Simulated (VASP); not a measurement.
# LaTe (Fm-3m) in VASP: notebook

The runs below take LaTe through single point, relaxation of cell and atoms, with PBEsol.

Everything below comes from runs of VASP 6.6.1. Logs are shortened: lines on timing, memory, paths and dates and some standing lists are left out, and cuts for length are marked.

### 1 The cell of the first run

It takes space group Fm-3m (No. 225, cubic). Conventional cell: a = 6.394 Å, b = 6.394 Å, c = 6.394 Å, α = 90.00°, β = 90.00°, γ = 90.00°. La (site symmetry m-3m) has 6 Te at 3.20 Å as nearest neighbours. Te (site symmetry m-3m) has 6 La at 3.20 Å as nearest neighbours.

### 2 Single point, PBEsol (cell and atoms relaxed by PAW)

File INCAR:

```
PREC = Accurate
ENCUT = 520
EDIFF = 1E-6
ISMEAR = -1
SIGMA = 0.1
LREAL = F
LASPH = T
NELM = 100
ALGO = Normal
ISIF = 2
LWAVE = F
LCHARG = F
GGA = PS
NBANDS = 16
```

File KPOINTS:

```
regular mesh
0
Gamma
  10 10 10
```

File POSCAR:

```
LaTe
1.0
    0.0000000000      3.1971245684      3.1971245684
    3.1971245684      0.0000000000      3.1971245684
    3.1971245684      3.1971245684      0.0000000000
La Te
1 1
Direct
    0.0000000000      0.0000000000      0.0000000000
    0.5000000000      0.5000000000      0.5000000000
```

Potentials or basis: VASP PAW PBE potentials, release 64 (La, Te).

Command:

```
> cat potpaw_PBE.64/La/POTCAR potpaw_PBE.64/Te/POTCAR > POTCAR
> mpirun -np 1 vasp_std > vasp.out
```

OUTCAR:

```text
PREC = Accurate
   ENCUT = 520
   EDIFF = 1E-6
   ISMEAR = -1
   LREAL = F
   LASPH = T
   NELM = 100
   ISIF = 2
   GGA = PS

 ion  position               nearest neighbor table
   1  0.000  0.000  0.000-   2 3.20   2 3.20   2 3.20   2 3.20   2 3.20   2 3.20
   2  0.500  0.500  0.500-   1 3.20   1 3.20   1 3.20   1 3.20   1 3.20   1 3.20

  LATTYP: Found a face centered cubic cell.
 ALAT       =     6.3942491368

  Lattice vectors:

 A1 = (   0.0000000000,   3.1971245684,   3.1971245684)
 A2 = (   3.1971245684,   0.0000000000,   3.1971245684)
 A3 = (   3.1971245684,   3.1971245684,   0.0000000000)

Analysis of symmetry for initial positions (statically):
=====================================================================
 Subroutine PRICEL returns:
 Original cell was already a primitive cell.

 Routine SETGRP: Setting up the symmetry group for a
 face centered cubic supercell.

 Subroutine GETGRP returns: Found 48 space group operations
 (whereof 48 operations were pure point group operations)
 out of a pool of 48 trial point group operations.

The static configuration has the point symmetry O_h .

Analysis of symmetry for dynamics (positions and initial velocities):
=====================================================================
 Subroutine PRICEL returns:
 Original cell was already a primitive cell.

 Routine SETGRP: Setting up the symmetry group for a
 face centered cubic supercell.

 Subroutine GETGRP returns: Found 48 space group operations
 (whereof 48 operations were pure point group operations)
 out of a pool of 48 trial point group operations.

The dynamic configuration has the point symmetry O_h .

 Subroutine INISYM returns: Found 48 space group operations
 (whereof 48 operations are pure point group operations),
 and found     1 'primitive' translations

----------------------------------------------------------------------------------------

                                     Primitive cell

  volume of cell :      65.3595

  direct lattice vectors                    reciprocal lattice vectors
     0.000000000  3.197124568  3.197124568    -0.156390528  0.156390528  0.156390528
     3.197124568  0.000000000  3.197124568     0.156390528 -0.156390528  0.156390528
     3.197124568  3.197124568  0.000000000     0.156390528  0.156390528 -0.156390528

  length of vectors
     4.521416925  4.521416925  4.521416925     0.270876341  0.270876341  0.270876341

  position of ions in fractional coordinates (direct lattice)
     0.000000000  0.000000000  0.000000000
     0.500000000  0.500000000  0.500000000

  ion indices of the primitive-cell ions
   primitive index   ion index
                 1           1
                 2           2

----------------------------------------------------------------------------------------

 KPOINTS: regular mesh

Automatic generation of k-mesh.
 Grid dimensions read from file:
 generate k-points for:   10   10   10

 Generating k-lattice:

  Cartesian coordinates                     Fractional coordinates (reciprocal lattice)
    -0.015639053  0.015639053  0.015639053     0.100000000  0.000000000  0.000000000
     0.015639053 -0.015639053  0.015639053     0.000000000  0.100000000  0.000000000
     0.015639053  0.015639053 -0.015639053     0.000000000  0.000000000  0.100000000

  Length of vectors
     0.027087634  0.027087634  0.027087634

  Shift w.r.t. Gamma in fractional coordinates (k-lattice)
     0.000000000  0.000000000  0.000000000

 Subroutine IBZKPT returns following result:
 ===========================================

 Found     47 irreducible k-points:

 Following reciprocal coordinates:
            Coordinates               Weight
  0.000000  0.000000  0.000000      1.000000
  0.100000  0.000000  0.000000      8.000000
  0.200000  0.000000  0.000000      8.000000
  0.300000  0.000000  0.000000      8.000000
  0.400000  0.000000  0.000000      8.000000
  0.500000  0.000000  0.000000      4.000000
[... 16 lines left out ...]
  0.300000  0.300000  0.000000      6.000000
  0.400000  0.300000  0.000000     24.000000
 [... further k-points ...]
   k-points           NKPTS =     47   k-points in BZ     NKDIM =     47   number of bands    NBANDS=     16
   number of dos      NEDOS =    301   number of ions     NIONS =      2
   total plane-waves  NPLWV =  46656
   dimension x,y,z NGX =    36 NGY =   36 NGZ =   36
   dimension x,y,z NGXF=    72 NGYF=   72 NGZF=   72
   ions per type =               1   1
   NGX,Y,Z   is equivalent  to a cutoff of  13.24, 13.24, 13.24 a.u.
   NGXF,Y,Z  is equivalent  to a cutoff of  26.47, 26.47, 26.47 a.u.
 SYSTEM =  unknown system
   PREC   = accura    normal or accurate (medium, high low for compatibility)
   ISTART =      0    job   : 0-new  1-cont  2-samecut
   ICHARG =      2    charge: 1-file 2-atom 10-const
   ISPIN  =      1    spin polarized calculation?
   LNONCOLLINEAR =      F non collinear calculations
   LSORBIT =      F    spin-orbit coupling
   LASPH  =      T    aspherical Exc in radial PAW
   ENCUT  =  520.0 eV  38.22 Ry    6.18 a.u.   8.41  8.41  8.41*2*pi/ulx,y,z
   NELM   =    100;   NELMIN=  2; NELMDL= -5     # of ELM steps
   EDIFF  = 0.1E-05   stopping-criterion for ELM
   LREAL  =      F    real-space projection
   EDIFFG = 0.1E-04   stopping-criterion for IOM
   NSW    =      0    number of steps for IOM
   IBRION =     -1    ionic relax: 0-MD 1-quasi-New 2-CG
   NFREE  =      0    steps in history (QN), initial steepest desc. (CG)
   ISIF   =      2    stress and relaxation
   ISYM   =      2    0-nonsym 1-usesym 2-fastsym
   POTIM  = 0.5000    time-step for ionic-motion
   TEBEG  =    0.0;   TEEND  =   0.0 temperature during run
   PSTRESS=    0.0 pullay stress
   NELECT =      17.0000    total number of electrons
   NUPDOWN=      -1.0000    fix difference up-down
   EMIN   =  10.00;   EMAX   =-10.00  energy-range for DOS
   EFERMI =   0.00;   METHOD = LEGACY
   ISMEAR =    -1;   SIGMA  =   0.10  broadening in eV -4-tet -1-fermi 0-gaus
   EFERMI_NEDOS =   21; number of points for ismear=-14 and -15
   IALGO  =     38    algorithm
   IMIX   =      4    mixing-type and parameters
     AMIX     =   0.40;   BMIX     =  1.00
     AMIX_MAG =   1.60;   BMIX_MAG =  1.00
  volume/ion in A,a.u.               =      32.68       220.53
  Fermi-wavevector in a.u.,A,eV,Ry     =   1.045013  1.974788 14.858264  1.092052
  Thomas-Fermi vector in A             =   2.179790
   LORBIT       =      0    0 simple, 1 ext, 2 COOP (PROOUT), +10 PAW based schemes
   GGA     = PS    functional components
   LHFCALC =     F    Hartree Fock is set to
   AEXX    =    0.0000 exact exchange contribution
   IVDW    =     0    specifies the selected vdW correction
   LEPSILON=     F    determine dielectric tensor
   LRPA    =     F    only Hartree local field effects (RPA)
 non-spin polarized calculation
  energy-cutoff  :      520.00
  volume of cell :       65.36
 maximum number of plane-waves:      1807
 NGX is ok and might be reduce to    36
   NGX = 17   NGY = 17   NGZ = 17

 number of electron      16.9999999 magnetization

 Free energy of the ion-electron system (eV)
  ---------------------------------------------------
  ext. energy  EPLUGINS =         0.00000000
  ---------------------------------------------------
  free energy    TOTEN  =       -12.09400589 eV

  energy without entropy =      -12.04802888  energy(sigma->0) =      -12.07101738

 E-fermi :   8.4081     XC(G=0):  -9.7654

 val. band max:        8.4029839889   @ k =   0.1000   0.0000   0.0000
 cond. band min:       8.4159115995   @ k =  -0.1000   0.1000   0.0000
 fundamental gap:      0.0129276107
 Fermi energy:         8.4080897572

 k-point     1 :       0.0000    0.0000    0.0000
  band No.  band energies     occupation
      1     -24.9447      2.00000
      2      -8.6141      2.00000
      3      -8.6141      2.00000
      4      -8.6141      2.00000
      5      -3.9487      2.00000
      6       6.1354      2.00000
[... 8 lines left out ...]
     15      10.0807      0.00000
     16      10.0821      0.00000

 k-point     2 :       0.1000    0.0000    0.0000
  band No.  band energies     occupation
      1     -24.9423      2.00000
      2      -8.6720      2.00000
      3      -8.6155      2.00000
      4      -8.6155      2.00000
      5      -3.8383      2.00000
      6       5.6689      2.00000
[... 8 lines left out ...]
     15      10.0869      0.00000
     16      10.0948      0.00000

 k-point     3 :       0.2000    0.0000    0.0000
  band No.  band energies     occupation
      1     -24.9360      2.00000
      2      -8.8147      2.00000
      3      -8.6193      2.00000
      4      -8.6193      2.00000
      5      -3.5502      2.00000
      6       4.7695      2.00000
[... 8 lines left out ...]
     15      10.0872      0.00000
     16      10.1387      0.00000

 k-point     4 :       0.3000    0.0000    0.0000
  band No.  band energies     occupation
      1     -24.9282      2.00000
      2      -8.9763      2.00000
      3      -8.6238      2.00000
      4      -8.6238      2.00000
      5      -3.1896      2.00000
      6       3.9189      2.00000
[... 8 lines left out ...]
     15      10.0918      0.00000
     16      10.2416      0.00000

 k-point     5 :       0.4000    0.0000    0.0000
  band No.  band energies     occupation
      1     -24.9218      2.00000
      2      -9.0975      2.00000
      3      -8.6275      2.00000
      4      -8.6275      2.00000
      5      -2.8867      2.00000
      6       3.3220      2.00000
[... 8 lines left out ...]
     15      10.0954      0.00000
     16      10.4652      0.00000

 k-point     6 :       0.5000    0.0000    0.0000
  band No.  band energies     occupation
      1     -24.9194      2.00000
      2      -9.1419      2.00000
      3      -8.6289      2.00000
      4      -8.6289      2.00000
      5      -2.7667      2.00000
      6       3.1052      2.00000
[... 8 lines left out ...]
     15      10.0968      0.00000
     16      10.6363      0.00000

 k-point     7 :       0.1000    0.1000    0.0000
  band No.  band energies     occupation
      1     -24.9415      2.00000
      2      -8.6690      2.00000
      3      -8.6261      2.00000
      4      -8.6261      2.00000
      5      -3.8105      2.00000
      6       5.3036      2.00000
[... 8 lines left out ...]
     15      10.0865      0.00000
     16      10.0992      0.00000

 k-point     8 :       0.2000    0.1000    0.0000
  band No.  band energies     occupation
      1     -24.9365      2.00000
      2      -8.7719      2.00000
      3      -8.6373      2.00000
      4      -8.6273      2.00000
      5      -3.6067      2.00000
      6       4.6716      2.00000
[... 8 lines left out ...]
     15      10.0842      0.00000
     16      10.1294      0.00000

 k-point     9 :       0.3000    0.1000    0.0000
  band No.  band energies     occupation
      1     -24.9291      2.00000
      2      -8.9190      2.00000
      3      -8.6448      2.00000
      4      -8.6305      2.00000
      5      -3.3056      2.00000
      6       4.0582      2.00000
[... 8 lines left out ...]
     15      10.0822      0.00000
     16      10.1907      0.00000
[... 172 lines left out ...]
 k-point    19 :       0.5000    0.2000    0.0000
  band No.  band energies     occupation
      1     -24.9164      2.00000
      2      -9.0359      2.00000
      3      -8.7115      2.00000
      4      -8.6683      2.00000
      5      -3.0606      2.00000
      6       3.7109      2.00000
[... 8 lines left out ...]
     15      10.0565      0.00000
     16      10.3313      0.00000

 k-point    20 :      -0.4000    0.2000    0.0000
  band No.  band energies     occupation
      1     -24.9159      2.00000
      2      -9.0467      2.00000
      3      -8.7350      2.00000
      4      -8.6504      2.00000
      5      -2.9917      2.00000
      6       3.5678      2.00000
[... 8 lines left out ...]
     15      10.0528      0.00000
     16      10.4502      0.00000

 k-point    21 :      -0.3000    0.2000    0.0000
  band No.  band energies     occupation
      1     -24.9193      2.00000
      2      -9.0083      2.00000
      3      -8.7384      2.00000
      4      -8.6299      2.00000
      5      -3.0396      2.00000
      6       3.5886      2.00000
[... 8 lines left out ...]
     15      10.0552      0.00000
     16      10.4204      0.00000

 k-point    22 :      -0.2000    0.2000    0.0000
  band No.  band energies     occupation
      1     -24.9254      2.00000
      2      -8.9429      2.00000
      3      -8.7096      2.00000
      4      -8.6147      2.00000
      5      -3.1932      2.00000
      6       3.8442      2.00000
[... 8 lines left out ...]
     15      10.0646      0.00000
     16      10.2567      0.00000

 k-point    23 :       0.3000    0.3000    0.0000
  band No.  band energies     occupation
      1     -24.9225      2.00000
      2      -8.8787      2.00000
      3      -8.6971      2.00000
      4      -8.6971      2.00000
      5      -3.4328      2.00000
      6       4.0439      2.00000
[... 8 lines left out ...]
     15      10.0954      0.00000
     16      10.2419      0.00000

 k-point    24 :       0.4000    0.3000    0.0000
  band No.  band energies     occupation
      1     -24.9174      2.00000
      2      -8.9219      2.00000
      3      -8.7207      2.00000
      4      -8.7086      2.00000
      5      -3.4055      2.00000
      6       4.1645      2.00000
[... 8 lines left out ...]
     15      10.0733      0.00000
     16      10.2772      0.00000

 [... further k-points ...]
[... 5 lines left out ...]
  --------------------------------------------------------------------------------------
  -------------------------------------------------------------------------------------
  Total       -0.0269823     -0.0269823     -0.0269823      0.0000000      0.0000000      0.0000000
  in kB       -0.6614253     -0.6614253     -0.6614253      0.0000000      0.0000000      0.0000000
  external PRESSURE =      -0.6614253 kB  Pullay stress =       0.0000000 kB

 VOLUME and BASIS-vectors are now :
 -----------------------------------------------------------------------------
  energy-cutoff  :      520.00
  volume of cell :       65.36
      direct lattice vectors                 reciprocal lattice vectors
     0.000000000  3.197124568  3.197124568    -0.156390528  0.156390528  0.156390528
     3.197124568  0.000000000  3.197124568     0.156390528 -0.156390528  0.156390528
     3.197124568  3.197124568  0.000000000     0.156390528  0.156390528 -0.156390528

 POSITION                                       TOTAL-FORCE (eV/Angst)
 -----------------------------------------------------------------------------------
      0.00000      0.00000      0.00000         0.000000      0.000000      0.000000
      3.19712      3.19712      3.19712        -0.000000     -0.000000     -0.000000
 -----------------------------------------------------------------------------------
    total drift:                                0.000000      0.000000      0.000000

  FREE ENERGIE OF THE ION-ELECTRON SYSTEM (eV)
  ---------------------------------------------------
  free  energy   TOTEN  =       -12.0940058869 eV

  energy  without entropy=      -12.0480288827  energy(sigma->0) =      -12.07101738
```

Run time: 65 s. Hardware: 1 thread of Intel Xeon Platinum 8375C at 2.90GHz (Ice Lake), shared host; peak memory 0.24 GiB.

Results:

```yaml
Free_energy: -12.0940 eV
Pressure: -0.1 GPa
Band_gap_on_the_k_mesh: none (metal or under the smearing width)
```

Caveat: the PAW data sets were made with another functional, which shifts forces and pressure a little. Spin-orbit coupling is left out, which matters for the levels of La, Te.

(Part 1 of 2 ends here.)
